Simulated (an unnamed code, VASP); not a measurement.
# La4Ge3S12 (R3c): VASP beside the unnamed code, part 2 of 2

Wanted: the spread between two codes on one cell, functional and k mesh. The structure shown is the end of the unnamed-code relaxation below.

VASP 6.6.1 and the unnamed code.

So far: The starting structure; the unnamed code: relaxation, PBEsol.

### 3. VASP: single point, PBEsol

Level of this step: PBEsol; plane waves and PAW (La, Ge_d, S) (VASP).

The same cell, functional, mesh and smearing now go to VASP, with its own data sets.

Lines of VASP's logs that name or quote its potential files are left out.

Contents of INCAR:

```
SYSTEM = La4Ge3S12
PREC = Accurate
ENCUT = 500
EDIFF = 1E-06
NELM = 200
ISMEAR = -1
SIGMA = 0.01
LREAL = Auto
ALGO = Normal
GGA = PS
NBANDS = 184
LASPH = .TRUE.
LORBIT = 11
LWAVE = .FALSE.
LCHARG = .FALSE.
ISIF = 2
GGA_COMPAT = .FALSE.
EFERMI = MIDGAP
LMAXMIX = 6
KPAR = 4
```

Contents of POSCAR:

```
La4Ge3S12
1.0
    9.6535332075      5.5734700124      2.6690665152
   -9.6535332075      5.5734700124      2.6690665152
    0.0000000000    -11.1469399755      2.6690666180
La Ge S
8 6 24
Direct
    0.0264259297      0.7923146246      0.5672814932
    0.2923146246      0.5264259297      0.0672814932
    0.5264259297      0.0672814932      0.2923146246
    0.0672814932      0.2923146246      0.5264259297
    0.9981559708      0.9981559708      0.9981559708
    0.7923146246      0.5672814932      0.0264259297
    0.5672814932      0.0264259297      0.7923146246
    0.4981559708      0.4981559708      0.4981559708
    0.0359223637      0.6479769890      0.8616526797
    0.1479769890      0.5359223637      0.3616526797
    0.8616526797      0.0359223637      0.6479769890
    0.5359223637      0.3616526797      0.1479769890
    0.6479769890      0.8616526797      0.0359223637
    0.3616526797      0.1479769890      0.5359223637
    0.1221090603      0.3095266687      0.3070579675
    0.3095266687      0.3070579675      0.1221090603
    0.9216142453      0.3734962651      0.6558425782
    0.3070579675      0.1221090603      0.3095266687
    0.2058173169      0.8925299016      0.9184696325
    0.8070579675      0.8095266687      0.6221090603
    0.8734962651      0.4216142453      0.1558425782
    0.1847604351      0.7188061001      0.1189397780
    0.4216142453      0.1558425782      0.8734962651
    0.6847604351      0.6189397780      0.2188061001
    0.9184696325      0.2058173169      0.8925299016
    0.7188061001      0.1189397780      0.1847604351
    0.8095266687      0.6221090603      0.8070579675
    0.7058173169      0.4184696325      0.3925299016
    0.3925299016      0.7058173169      0.4184696325
    0.8925299016      0.9184696325      0.2058173169
    0.1189397780      0.1847604351      0.7188061001
    0.6221090603      0.8070579675      0.8095266687
    0.4184696325      0.3925299016      0.7058173169
    0.2188061001      0.6847604351      0.6189397780
    0.3734962651      0.6558425782      0.9216142453
    0.1558425782      0.8734962651      0.4216142453
    0.6189397780      0.2188061001      0.6847604351
    0.6558425782      0.9216142453      0.3734962651
```

Contents of KPOINTS:

```
Automatic mesh
0
Gamma
4 4 4
0 0 0
```

The projector-augmented-wave data sets are La, Ge_d and S (PBE family, release 64).

Launch:

```
mpirun -np 4 vasp_std
```

Numbers of over 12 decimals in the logs are rounded to 6 here.

Output:

```text
[banner, memory and clock lines left out]
running    4 mpi-ranks, on    1 nodes
[...]
|                                                                             |
|               ----> ADVICE to this user running VASP <----                  |
|                                                                             |
|     You enforced a specific xc type in the INCAR file but a different       |
|     [... a line on the potential file left out ...]
|     I HOPE YOU KNOW WHAT YOU ARE DOING!                                     |
|                                                                             |

 LDA part: xc-table for (Slater+PW92), standard interpolation
 POSCAR, INCAR and KPOINTS ok, starting setup
[...]
entering main loop
       N       E                     dE             d eps       ncg     rms          rms(c)
DAV:   1     0.494134077106E+04    0.49413E+04   -0.10719E+05  5320   0.269E+03
DAV:   2     0.171529719262E+04   -0.32260E+04   -0.30687E+04  5184   0.836E+02
DAV:   3     0.361790514660E+03   -0.13535E+04   -0.12711E+04  5256   0.325E+02
DAV:   4    -0.123032599477E+03   -0.48482E+03   -0.46098E+03  7336   0.170E+02
[...]
DAV:  20    -0.229518800206E+03   -0.49192E-05   -0.34368E-05  4872   0.148E-02    0.225E-03
DAV:  21    -0.229518802023E+03   -0.18172E-05   -0.13444E-05  3936   0.123E-02    0.130E-03
DAV:  22    -0.229518802270E+03   -0.24716E-06   -0.45094E-06  3656   0.893E-03
   1 F= -.22951880E+03 E0= -.22951880E+03  d E =0.000000E+00
```

Parts of OUTCAR (step 3):

```text
  Total       -0.8356779     -0.8356779     -0.8310187      0.0000000      0.0000000      0.0000000
  in kB       -1.5539136     -1.5539136     -1.5452500      0.0000000      0.0000000      0.0000000
  external PRESSURE =      -1.5510257 kB  Pullay stress =       0.0000000 kB

 POSITION                                       TOTAL-FORCE (eV/Angst)
 -----------------------------------------------------------------------------------
     -7.39353     -1.76023      3.69939         0.000888     -0.002462      0.001466
     -2.26000      3.81324      2.36485        -0.000888     -0.002462      0.001466
      4.43237      0.05060      2.36485        -0.001688      0.002000      0.001466
     -2.17236     -3.86384      2.36485         0.002576      0.000462      0.001466
      0.00000      0.00000      7.99243         0.000000     -0.000000     -0.001124
      2.17236      7.28310      3.69939        -0.002576      0.000462      0.001466
      5.22117     -5.52287      3.69939         0.001688      0.002000      0.001466
      0.00000      0.00000      3.98883         0.000000     -0.000000     -0.001124
     -5.90849     -5.79310      4.12518         0.000104     -0.005135      0.006026
     -3.74504     -0.21963      2.79065        -0.000104     -0.005135      0.006026
      7.97122     -2.22035      4.12518         0.004395      0.002657      0.006026
      1.68232      3.35312      2.79065        -0.004395      0.002657      0.006026
     -2.06273      8.01345      4.12518        -0.004499      0.002477      0.006026
      2.06273     -3.13349      2.79065         0.004499      0.002477      0.006026
[...]
-----------------------------------------------------------------------------------
    total drift:                               -0.000000     -0.000001     -0.019139

  FREE ENERGIE OF THE ION-ELECTRON SYSTEM (eV)
  ---------------------------------------------------
  free  energy   TOTEN  =      -229.5188022701 eV

  energy  without entropy=     -229.5188022701  energy(sigma->0) =     -229.51880227

[... 3 further parts left out ...]
[key lines of the parts left out:]
E-fermi :   6.1990
```

The run ends at a pressure of -0.16 GPa, with forces up to 0.029 eV/Å.

### 4. Differences

Known differences besides the potentials themselves: the cutoff is 420 eV in the unnamed code and 500 eV in VASP (PREC = Accurate, projectors in real space); the unnamed code makes its cores anew for this functional, VASP keeps those of its PBE data sets; the unnamed code's pressure holds a Pulay correction, VASP's none. Total energies have different zeros and are not compared.

Compared:

| quantity | unnamed code | VASP | difference |
| --- | --- | --- | --- |
| pressure (GPa) | 0.00 | -0.16 | +0.16 |
| gap on the k mesh (eV) | 1.854 | 1.876 | -0.023 |

The largest component of a force difference here is 24 meV/Å. A gap on the mesh is an upper bound, since the band edges may lie between its points.

### 5. Results

* r.m.s. force difference (single point, PBEsol): 12 meV/Å

**Reading.** The r.m.s. force difference is 12 meV/Å (single point, PBEsol), at about the 12 meV/Å picked in this series as the mark of a large difference. What causes the difference of the single point, PBEsol pair stays open here. How closely two codes agree says nothing of how well the functional describes the real material.

[Lines on the potential files, build, host, timing and source positions are cut from VASP's logs without a mark.]

[Logs are printed without paths, hosts, clocks, repeated set-up lines and the standing remarks that a program may print on its own settings, such as how far it seeks lower states.]

[Hosts, paths, dates, database ids (printed as entryN), source tags and the programs' standing remarks are cut or masked in the printed files.]

[VASP runs that did not converge can be left out without a line of their own.]
